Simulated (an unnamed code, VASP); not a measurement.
# H8C3O (liquid 2-propanol at 320 K) in two plane-wave programs

One calculation is typed for both programs; each brings its own data sets. How far apart do they land? Of the first pair: The structure shown is the start of the unnamed-code relaxation below; VASP solves that cell, so the two are compared at the walk's first step.

Method: plane waves, with VASP 6.6.1 beside it; PBE with D4, in the unnamed code.

In doubt: warnings of the run leave room for a lower electronic state (step 2), so energies may not be the lowest and differences between runs may mislead.

## Step 1: The starting structure

The cell holds 168 atoms: 42 C, 14 O and 112 H. Cell: a = 12.119 Å, b = 12.119 Å, c = 12.119 Å, α = 90.0°, β = 90.0°, γ = 90.0°. As first built, before any earlier steps moved the atoms or strained the cell (in the runner's words): 14 2-propanol placed at random, at 0.785 g/cm^3; overlaps pushed apart, then 10 ps at 470 K with MMFF94 bonds, angles, torsions, charges and radii (Halgren, J. Comput. Chem. 17, 490 (1996)) in harmonic and 12-6 forms. Snapshot after 20 ps at 320 K and fixed volume. The cell carries charge −1.

## Step 2: unnamed code: relaxation, PBE with D4

The unnamed code runs on its default PAW (the set named soft_2) files.

The two programs are compared at the cell with which this relaxation starts, whose forces are those of its first step.

Input file input.yaml:

```yaml
crystal:
  lattice:
    - [12.11856, 0.0, 0.0]
    - [0.0, 12.11856, 0.0]
    - [0.0, 0.0, 12.11856]
  atoms:
    - { symbol: C, position: [0.00266, 0.7395, 0.5707] }
    - { symbol: C, position: [0.05522, 0.85353, 0.56744] }
    - { symbol: C, position: [0.00227, 0.93321, 0.64904] }
    - { symbol: O, position: [0.17173, 0.84073, 0.58944] }
    - { symbol: H, position: [0.91463, 0.74482, 0.54988] }
    - { symbol: H, position: [0.0427, 0.68367, 0.51153] }
    - { symbol: H, position: [0.01022, 0.70322, 0.65356] }
    - { symbol: H, position: [0.04634, 0.88782, 0.48345] }
    - { symbol: H, position: [0.91392, 0.94309, 0.63141] }
    - { symbol: H, position: [0.0115, 0.90267, 0.73396] }
    - { symbol: H, position: [0.04045, 0.0152, 0.6441] }
    - { symbol: H, position: [0.20741, 0.91251, 0.5715] }
    - { symbol: C, position: [0.37088, 0.35485, 0.09454] }
    - { symbol: C, position: [0.43911, 0.34305, 0.19962] }
    - { symbol: C, position: [0.53607, 0.26387, 0.18533] }
    - { symbol: O, position: [0.47712, 0.44852, 0.23858] }
    - { symbol: H, position: [0.30026, 0.41007, 0.10751] }
    - { symbol: H, position: [0.42136, 0.38923, 0.02746] }
    - { symbol: H, position: [0.3392, 0.27437, 0.06746] }
    - { symbol: H, position: [0.38584, 0.31152, 0.26619] }
    - { symbol: H, position: [0.59048, 0.29129, 0.11803] }
    - { symbol: H, position: [0.58503, 0.25959, 0.26141] }
    - { symbol: H, position: [0.50686, 0.18031, 0.16544] }
    - { symbol: H, position: [0.50647, 0.49339, 0.17607] }
    - { symbol: C, position: [0.67354, 0.00585, 0.61899] }
    - { symbol: C, position: [0.68286, 0.12909, 0.64323] }
    - { symbol: C, position: [0.62771, 0.16098, 0.75173] }
    - { symbol: O, position: [0.79583, 0.16532, 0.64084] }
    - { symbol: H, position: [0.58676, 0.98054, 0.61166] }
    - { symbol: H, position: [0.71555, 0.98556, 0.54136] }
[... 132 atom lines left out ...]
    - { symbol: H, position: [0.48071, 0.9321, 0.99593] }
    - { symbol: H, position: [0.2955, 0.9969, 0.05878] }
    - { symbol: H, position: [0.3196, 0.00818, 0.80683] }
    - { symbol: H, position: [0.23836, 0.0985, 0.88929] }
    - { symbol: H, position: [0.38465, 0.09897, 0.90243] }
    - { symbol: H, position: [0.21298, 0.84216, 0.89971] }
total_charge: -1
kpoints:
  mp_grid: { grid: [1, 1, 1] }
hamiltonian:
  xc: pbe
  dispersion: d4
scf:
  occupations: { method: fermi_dirac, width: 0.01 }
  lower_state_search: "off"
output:
  forces: true
magnetization:
  spin_polarized: true
  initial_magnetization: 1
relax:
  f_tol: 0.05
  max_steps: 90
```

Command:

```sh
dft run input.yaml --threads 4 --pin off --max-ram 8192MiB --backend cpu --events-out ev --progress --plain --runs-dir out
```

Numbers of over 12 decimals in the logs are rounded to 6 here.

Output:

```text
Engine: dft, x86_64-unknown-linux-gnu
Pseudopotentials: kind: paw
Pseudopotential: C, paw, valence charge 4, recommended cutoff 420 eV (normal), C.paw
Pseudopotential: O, paw, valence charge 6, recommended cutoff 420 eV (normal), O.paw
Pseudopotential: H, paw, valence charge 1, recommended cutoff 420 eV (normal), H.paw
Functional definition: PBE
  parameter kappa = 0.804
  parameter beta = 0.066725
  exchange = pbe_x(kappa = kappa, mu = beta*pi^2/3)
  correlation = pbe_c(beta = beta)
Crystal: 168 atoms, lattice volume = 1779.726 Å³
Basis set: ecut = 420 eV, 34889 PW (Γ), exchange–correlation on 180×180×180 points (8 copies of the dense FFT grid, shifted against one another)
Bands: 351, of which v1, the nominal top of the filled ones, is band 183 counted from 1 (182 counted from 0)
Symmetry: 1 space group operations
Space group: P1 (ITA 1), of the structure as read, at distance tolerance 1.2e-4 Å
Magnetic group: BNS 1.1 (UNI 1), of the structure as read, at distance tolerance 1.2e-4 Å
k-points: 1
Non-local potential: C, projectors of the file, l = 0: 2, l = 1: 2, l = 2: 1
Non-local potential: O, projectors of the file, l = 0: 2, l = 1: 2, l = 2: 1
Non-local potential: H, projectors of the file, l = 0: 2, l = 1: 1
PAW form: soft (Blöchl's): semilocal exchange-correlation on the pseudo side does not see the compensation charge
PAW one-centre angular grid: C, 110 points (default); XC on 64 Gauss nodes
PAW one-centre angular grid: O, 110 points (default); XC on 64 Gauss nodes
PAW one-centre angular grid: H, 110 points (default); XC on 64 Gauss nodes
Initial density: superposition of atomic densities (chi_scale 0.1, normalization cell, long waves 33 % of neutral atoms scaled as one to the charged cell's electrons (reshape's long-wave potential 1.33 eV rms, cloud 0.97 Å wide))
Starting moments: Σ|m| = 1 μB on 168 of 168 sites
Initial wavefunctions: pseudopotential atomic-orbital guess
Functional: x = pbe(κ = 0.804, μ = 0.219515), c = pbe(β = 0.066725)
SCF iter   1: F=—  HF=-20383.104185 eV  |F-HF|=—  |Δ(HF+E_count)|=         —  Δρ=5.66e-2 (↑5.64e-2 ↓5.66e-2)  dr2=2.81e2  dr2_m=5.28e-3  M=1.000 μB ∫|m|=1.011 μB  β_m=1.00  ethr=3.10e-3  ⟨swp⟩=6.0  Hψ=3294  notcnv=0  defer=64
preconditioner: auto → Resta (q_TF=auto, 2.095 Å⁻¹)  ε∞=2.0  [insulator: Δε(μ)=0.591 eV  Ē_g=14.416 eV  σ=0.010 eV  W_gap=1.00  n_scr=256 (ndim 8)  ℏωp=14.8 eV  f_vac=0.123  D(μ)=0.00/eV (n_scr^D=0)  ε∞_Penn≈2.0]
spin=Collinear: Resta preconditioning applied to the charge; magnetization (m = ρ↑ − ρ↓) channel mixes plain (no charge-response kernel on spin).
SCF iter   2: F=—  HF=-20317.642633 eV  |F-HF|=—  |Δ(HF+E_count)|=         —  Δρ=3.39e-2 (↑3.39e-2 ↓3.39e-2)  dr2=8.59e1  dr2_m=3.39e-4  M=0.763 μB ∫|m|=0.792 μB  β_m=0.30  ethr=3.10e-3  ⟨swp⟩=3.0  Hψ=1163  notcnv=0  defer=328
Mixer restart at iter 2: flushing history
SCF iter   3: F=—  HF=-20298.995471 eV  |F-HF|=—  |Δ(HF+E_count)|=    1.86e1  Δρ=2.26e-2 (↑2.25e-2 ↓2.26e-2)  dr2=3.24e1  dr2_m=3.75e-4  M=0.731 μB ∫|m|=0.763 μB  β_m=0.30  ethr=3.10e-3  ⟨swp⟩=2.0  Hψ=1022  notcnv=0  defer=328
SCF iter   4: F=—  HF=-20288.570204 eV  |F-HF|=—  |Δ(HF+E_count)|=    1.04e1  Δρ=8.06e-3 (↑7.80e-3 ↓8.06e-3)  dr2=2.76e0  dr2_m=1.28e-3  M=0.642 μB ∫|m|=0.809 μB  β_m=0.30  ethr=3.10e-3  ⟨swp⟩=3.0  Hψ=893  notcnv=0  defer=328
SCF iter   5: F=—  HF=-20287.942328 eV  |F-HF|=—  |Δ(HF+E_count)|=   6.28e-1  Δρ=1.81e-3 (↑1.81e-3 ↓1.68e-3)  dr2=1.47e-1  dr2_m=6.30e-4  M=0.402 μB ∫|m|=0.433 μB  β_m=0.30  ethr=7.57e-4  ⟨swp⟩=3.0  Hψ=1138  notcnv=0  defer=328
SCF iter   6: F=—  HF=-20287.985685 eV  |F-HF|=—  |Δ(HF+E_count)|=   4.34e-2  Δρ=1.07e-3 (↑1.07e-3 ↓9.91e-4)  dr2=4.47e-2  dr2_m=6.84e-4  M=0.226 μB ∫|m|=0.255 μB  β_m=0.30  ethr=4.04e-5  ⟨swp⟩=4.0  Hψ=711  notcnv=0  defer=328
SCF iter   7: F=—  HF=-20288.025694 eV  |F-HF|=—  |Δ(HF+E_count)|=   4.00e-2  Δρ=3.86e-4 (↑3.86e-4 ↓3.73e-4)  dr2=5.03e-3  dr2_m=8.58e-4  M=0.019 μB ∫|m|=0.063 μB  β_m=0.30  ethr=1.23e-5  ⟨swp⟩=2.0  Hψ=946  notcnv=0  defer=328
SCF iter   8: F=—  HF=-20288.032056 eV  |F-HF|=—  |Δ(HF+E_count)|=   6.36e-3  Δρ=2.18e-4 (↑1.84e-4 ↓2.18e-4)  dr2=6.57e-4  dr2_m=5.04e-4  M=-0.008 μB ∫|m|=0.046 μB  β_m=0.30  ethr=1.38e-6  ⟨swp⟩=3.0  Hψ=666  notcnv=0  defer=328
SCF iter   9: F=—  HF=-20288.032738 eV  |F-HF|=—  |Δ(HF+E_count)|=   6.81e-4  Δρ=1.31e-4 (↑1.16e-4 ↓1.31e-4)  dr2=1.83e-4  dr2_m=2.03e-4  M=0.028 μB ∫|m|=0.047 μB  β_m=0.30  ethr=1.80e-7  ⟨swp⟩=3.0  Hψ=666  notcnv=0  defer=328
SCF iter  10: F=—  HF=-20288.033186 eV  |F-HF|=—  |Δ(HF+E_count)|=   4.49e-4  Δρ=8.26e-5 (↑7.92e-5 ↓8.26e-5)  dr2=2.81e-5  dr2_m=1.00e-4  M=0.034 μB ∫|m|=0.047 μB  β_m=0.30  ethr=5.01e-8  ⟨swp⟩=3.0  Hψ=708  notcnv=0  defer=328
Mixer restart at iter 10: flushing history
[...]
- { symbol: C, position: [0.741172, 0.545476, 0.129628] }
    - { symbol: C, position: [0.658548, 0.591924, 0.046893] }
    - { symbol: C, position: [0.650579, 0.522797, 0.942481] }
    - { symbol: O, position: [0.549636, 0.598747, 0.094322] }
    - { symbol: H, position: [0.717186, 0.461921, 0.155317] }
    - { symbol: H, position: [0.824316, 0.540961, 0.093304] }
    - { symbol: H, position: [0.745958, 0.597476, 0.203913] }
    - { symbol: H, position: [0.684105, 0.676298, 0.023797] }
    - { symbol: H, position: [0.730832, 0.519597, 0.900148] }
    - { symbol: H, position: [0.625969, 0.437586, 0.961759] }
    - { symbol: H, position: [0.589493, 0.557859, 0.885379] }
    - { symbol: H, position: [0.546814, 0.662717, 0.145912] }
    - { symbol: C, position: [0.663538, 0.881799, 0.232361] }
    - { symbol: C, position: [0.568217, 0.843714, 0.304303] }
    - { symbol: C, position: [0.490281, 0.937709, 0.335314] }
    - { symbol: O, position: [0.509513, 0.759082, 0.244395] }
    - { symbol: H, position: [0.719570, 0.812886, 0.213463] }
    - { symbol: H, position: [0.632719, 0.916190, 0.154103] }
    - { symbol: H, position: [0.711613, 0.946295, 0.274594] }
    - { symbol: H, position: [0.601626, 0.807214, 0.380824] }
    - { symbol: H, position: [0.535226, 0.00212788, 0.381076] }
    - { symbol: H, position: [0.454592, 0.975379, 0.260751] }
    - { symbol: H, position: [0.422582, 0.908590, 0.388059] }
    - { symbol: H, position: [0.462224, 0.716632, 0.296203] }
    - { symbol: C, position: [0.953724, 0.376749, 0.532954] }
    - { symbol: C, position: [0.880626, 0.318515, 0.448722] }
    - { symbol: C, position: [0.900517, 0.358222, 0.331545] }
    - { symbol: O, position: [0.897996, 0.200781, 0.450859] }
    - { symbol: H, position: [0.937426, 0.345734, 0.616561] }
    - { symbol: H, position: [0.041302, 0.363468, 0.513693] }
    - { symbol: H, position: [0.938243, 0.466214, 0.532896] }
    - { symbol: H, position: [0.793360, 0.333918, 0.470228] }
    - { symbol: H, position: [0.986719, 0.344425, 0.307083] }
    - { symbol: H, position: [0.846839, 0.314245, 0.273231] }
    - { symbol: H, position: [0.883538, 0.447022, 0.324664] }
    - { symbol: H, position: [0.867139, 0.173365, 0.522101] }
    - { symbol: C, position: [0.232139, 0.670569, 0.248148] }
    - { symbol: C, position: [0.267361, 0.625488, 0.360242] }
    - { symbol: C, position: [0.211780, 0.516001, 0.387226] }
    - { symbol: O, position: [0.386411, 0.614409, 0.366220] }
[...]
- { symbol: C, position: [0.290613, 0.606748, 0.899865] }
    - { symbol: C, position: [0.284416, 0.658080, 0.785640] }
    - { symbol: C, position: [0.236996, 0.578405, 0.700770] }
    - { symbol: O, position: [0.217126, 0.756202, 0.793541] }
[...]
- { symbol: C, position: [0.557773, 0.459840, 0.582878] }
    - { symbol: C, position: [0.591154, 0.581404, 0.582354] }
    - { symbol: C, position: [0.679328, 0.605195, 0.495421] }
    - { symbol: O, position: [0.497541, 0.652370, 0.570156] }
[...]
- { symbol: C, position: [0.958385, 0.801691, 0.061108] }
    - { symbol: C, position: [0.940666, 0.865807, 0.954448] }
    - { symbol: C, position: [0.820180, 0.894444, 0.935103] }
    - { symbol: O, position: [1.002732, 0.967576, 0.955288] }
[...]
- { symbol: C, position: [0.870150, 0.220870, 0.00506059] }
    - { symbol: C, position: [0.922323, 0.238206, 0.891896] }
    - { symbol: C, position: [0.037906, 0.287512, 0.899171] }
    - { symbol: O, position: [0.922966, 0.137830, 0.828367] }
[...]
- { symbol: C, position: [0.415586, 0.893075, 0.982101] }
    - { symbol: C, position: [0.310286, 0.961738, 0.977764] }
    - { symbol: C, position: [0.313441, 0.048294, 0.886528] }
    - { symbol: O, position: [0.214175, 0.892818, 0.967578] }
    - { symbol: H, position: [0.412854, 0.832740, 0.049556] }
    - { symbol: H, position: [0.428581, 0.848980, 0.903868] }
    - { symbol: H, position: [0.487533, 0.946830, 0.995587] }
    - { symbol: H, position: [0.299962, 1.003901, 0.057691] }
    - { symbol: H, position: [0.323650, 0.00860695, 0.805579] }
    - { symbol: H, position: [0.236728, 0.096484, 0.885023] }
    - { symbol: H, position: [0.382638, 0.105888, 0.898591] }
    - { symbol: H, position: [0.222741, 0.843337, 0.901891] }
```

Run time: 3.1 min. Hardware: 4 threads of AMD EPYC 9R14 (Zen 4), shared host; peak memory 3.6 GiB.

Reading the cycles: dr2 is the Hartree energy of the density residual (eV), the measure of convergence; HF is the Harris–Foulkes estimate of the energy, which meets the free energy F at convergence.

## Step 3: VASP: single point, PBE with D4, start cell, pair 1

The same cell, functional, mesh and smearing now go to VASP, with its own data sets.

Lines of VASP's logs that name or quote its potential files are left out.

Input file INCAR:

```
SYSTEM = H8C3O
PREC = Accurate
ENCUT = 520
EDIFF = 1E-06
NELM = 200
ISMEAR = -1
SIGMA = 0.01
LREAL = Auto
ALGO = Normal
GGA = PE
IVDW = 13
NELECT = 365
NBANDS = 304
ISPIN = 2
MAGMOM = -0 0 -0 0 0 0 0 0 -0 0 0 0 -0 0 0 -0 0 0 -0 0 -0 0 -0 0 -0 -0 0 0 -0 0 -0 0 -0 0 -0 0 -0 0 0 0 0 -0 0 0 -0 -0 -0 -0 0 -0 0 0 -0 0 -0 0 0 -0 0 0 0 -0 0 0 -0 0 -0 -0 0 0 -0 0 0 -0 0 -0 0 0 0 0 -0 0 -0 0 -0 -0 -0 0 0 -0 0 0 -0 -0 0 0 0 0 0 -0 0 0 -0 0 0 0 -0 -0 0 -0 -0 -0 0 -0 -0 0 -0 0 -0 0 -0 0 0 0 -0 0 -0 -0 0 -0 -0 0 -0 -0 -0 -0 0 0 -0 -0 0 -0 0 0 0 0 -0 0 -0 -0 0 0 0 0 0 -0 -0 0 -0 0 -0 0 0 0 -0 0 0 -0
LORBIT = 11
LWAVE = .FALSE.
LCHARG = .FALSE.
ISIF = 2
LASPH = .TRUE.
GGA_COMPAT = .FALSE.
NCORE = 4
```

Input file POSCAR:

```
H8C3O
1.0
   12.1185600000      0.0000000000      0.0000000000
    0.0000000000     12.1185600000      0.0000000000
    0.0000000000      0.0000000000     12.1185600000
C O H
42 14 112
Direct
    0.0026570814      0.7395020530      0.5707031198
    0.0552210824      0.8535337532      0.5674436567
    0.0022692465      0.9332131870      0.6490375094
    0.3708773980      0.3548523917      0.0945409356
    0.4391115776      0.3430523098      0.1996194267
    0.5360702922      0.2638679843      0.1853272996
    0.6735371199      0.0058505301      0.6189926856
    0.6828616601      0.1290912452      0.6432282383
    0.6277065922      0.1609762216      0.7517312288
    0.3709104052      0.1982496270      0.4900912320
    0.3073797547      0.1281587911      0.5732529277
    0.2262810103      0.1973666838      0.6403070992
    0.1424509183      0.1629814103      0.1986539655
    0.0851668845      0.0786232028      0.2726066463
    0.1388613829      0.9654034803      0.2627622424
    0.7435371859      0.5500901097      0.1154427589
    0.6548962913      0.5923311020      0.0364977357
    0.6398615017      0.5179328237      0.9364974056
    0.6823335446      0.8761767075      0.2624239184
    0.5768012041      0.8390518345      0.3193201172
    0.4857260269      0.9259598500      0.3136098678
    0.9511691158      0.3850539998      0.5326705483
    0.8816476545      0.3270190518      0.4450776330
    0.9081689574      0.3661821206      0.3287931899
    0.2518863627      0.6704179374      0.2465722000
    0.2775329742      0.6224666957      0.3600840364
    0.2142993887      0.5161339301      0.3824216739
    0.2732007763      0.6011027713      0.9008165987
    0.2760724046      0.6557462273      0.7879401513
    0.2376685019      0.5781379966      0.6968237150
[... 132 atom lines left out ...]
    0.4807089291      0.9320991933      0.9959269088
    0.2954971548      0.9969006219      0.0587776105
    0.3196006786      0.0081775392      0.8068285341
    0.2383616535      0.0985018022      0.8892888264
    0.3846496613      0.0989721551      0.9024339525
    0.2129790998      0.8421627652      0.8997108567
```

Input file KPOINTS:

```
Automatic mesh
0
Gamma
1 1 1
0 0 0
```

PAW data sets: C, O and H (PBE family, release 64).

Command:

```sh
mpirun -np 16 vasp_gam
```

Output:

```text
[banner, memory and clock lines left out]
running   16 mpi-ranks, on    1 nodes
[...]
LDA part: xc-table for (Slater+PW92), standard interpolation
 POSCAR, INCAR and KPOINTS ok, starting setup
[...]
entering main loop
       N       E                     dE             d eps       ncg     rms          rms(c)
DAV:   1     0.241422233239E+04    0.24142E+04   -0.17840E+05  1232   0.108E+03
DAV:   2    -0.664239138994E+03   -0.30785E+04   -0.29182E+04  1528   0.257E+02
DAV:   3    -0.975697102288E+03   -0.31146E+03   -0.30891E+03  1544   0.833E+01
DAV:   4    -0.983278969219E+03   -0.75819E+01   -0.75533E+01  1576   0.147E+01
DAV:   5    -0.983476173185E+03   -0.19720E+00   -0.19676E+00  1608   0.223E+00BRMIX: very serious problems
 the old and the new charge density differ
 old charge density:   364.00000 new  365.00000
    0.505E+01
DAV:   6    -0.904961772177E+03    0.78514E+02   -0.13624E+02  1408   0.170E+01    0.244E+01
DAV:   7    -0.894127556219E+03    0.10834E+02   -0.25417E+01  1536   0.771E+00    0.131E+01
DAV:   8    -0.892221700427E+03    0.19059E+01   -0.51003E+00  1536   0.375E+00    0.247E+00
DAV:   9    -0.892110561043E+03    0.11114E+00   -0.61048E-01  1560   0.152E+00    0.113E+00
[...]
DAV:  17    -0.892167183707E+03   -0.23958E-04   -0.76807E-05  1520   0.174E-02    0.103E-02
DAV:  18    -0.892167191027E+03   -0.73195E-05   -0.16522E-05  1360   0.957E-03    0.586E-03
DAV:  19    -0.892167192015E+03   -0.98775E-06   -0.65028E-06  1360   0.675E-03
   1 F= -.89817426E+03 E0= -.89816732E+03  d E =-.138629E-01  mag=    -0.0015
```

Hardware: 16 MPI ranks of AMD EPYC 9R45 (Zen 5), shared host.

OUTCAR, selected parts (step 3):

```text
 magnetization (x)
# of ion       s       p       d       tot
------------------------------------------
    1       -0.000   0.000   0.000  -0.000
    2        0.000  -0.000   0.000  -0.000
    3       -0.000   0.000   0.000   0.000
    4       -0.000   0.000   0.000  -0.000
    5        0.000  -0.000   0.000  -0.000
    6       -0.000   0.000   0.000  -0.000
[...]
166       -0.000  -0.000   0.000  -0.000
  167       -0.000  -0.000   0.000  -0.000
  168       -0.000  -0.000   0.000  -0.000
--------------------------------------------------
tot         -0.000   0.000   0.000  -0.000
```

This run allows spin, but its moments start at zero, where symmetry between the spins tends to hold them. Its electron count is odd, so without a moment it is a metal by construction. The cell is charged against a uniform background.

The run ends at a pressure of 0.17 GPa, with forces up to 0.19 eV/Å.

## Step 4: Differences

Known differences besides the potentials themselves: the cutoff is 420 eV in the unnamed code and 520 eV in VASP (PREC = Accurate, projectors in real space). Total energies have different zeros and are not compared.

Forces on 8 of the 168 atoms, those with the largest forces and the largest differences (eV/Å; atoms numbered as in POSCAR):

| atom | unnamed code x, y, z | VASP x, y, z |
| --- | --- | --- |
| C2 | -0.051, -0.032, 0.006 | -0.163, -0.049, -0.016 |
| C11 | -0.013, 0.052, 0.001 | 0.066, 0.118, 0.064 |
| C17 | 0.064, -0.069, -0.015 | 0.154, -0.081, -0.077 |
| C32 | 0.046, -0.032, -0.033 | 0.148, -0.082, 0.018 |
| C35 | -0.026, -0.038, 0.020 | -0.112, -0.122, 0.017 |
| C38 | 0.028, 0.022, 0.053 | 0.019, 0.136, 0.087 |
| O48 | -0.067, 0.028, 0.053 | -0.161, -0.014, 0.073 |
| O55 | 0.007, -0.058, -0.025 | -0.027, -0.110, -0.114 |

The forces differ by 33 meV/Å r.m.s., which is 79.2 % of the r.m.s. force of 0.042 eV/Å (both taken over all components). Moments aren't recorded for both runs of this pair, so they may hold unlike magnetic states. The cell carries a charge of -1 e against a uniform background, so its pressure also hangs on how the neutralising background is counted, and in a defect's cell a gap may be the spacing between its levels.

## Step 5: unnamed code: relaxation, PBE with D4

This run makes the geometry at which the two programs are then compared.

The structure compared here is the end of the unnamed-code relaxation.

This is the run of step 2 again, met here at its other cell.

(Continued in part 2 of 2.)

[Lines on the potential files, build, host, timing and source positions are cut from VASP's logs without a mark.]

[Logs are printed without paths, hosts, clocks, repeated set-up lines and the standing remarks that a program may print on its own settings, such as how far it seeks lower states.]

[Hosts, paths, dates, database ids (printed as entryN), source tags and the programs' standing remarks are cut or masked in the printed files.]

[VASP runs that did not converge can be left out without a line of their own.]

[The MMFF94 radii named for the starting cell were scaled by 0.96; in molecules described by MMFF94, hydrogen bound to N, O or S took a small fixed 12-6 site in their place.]
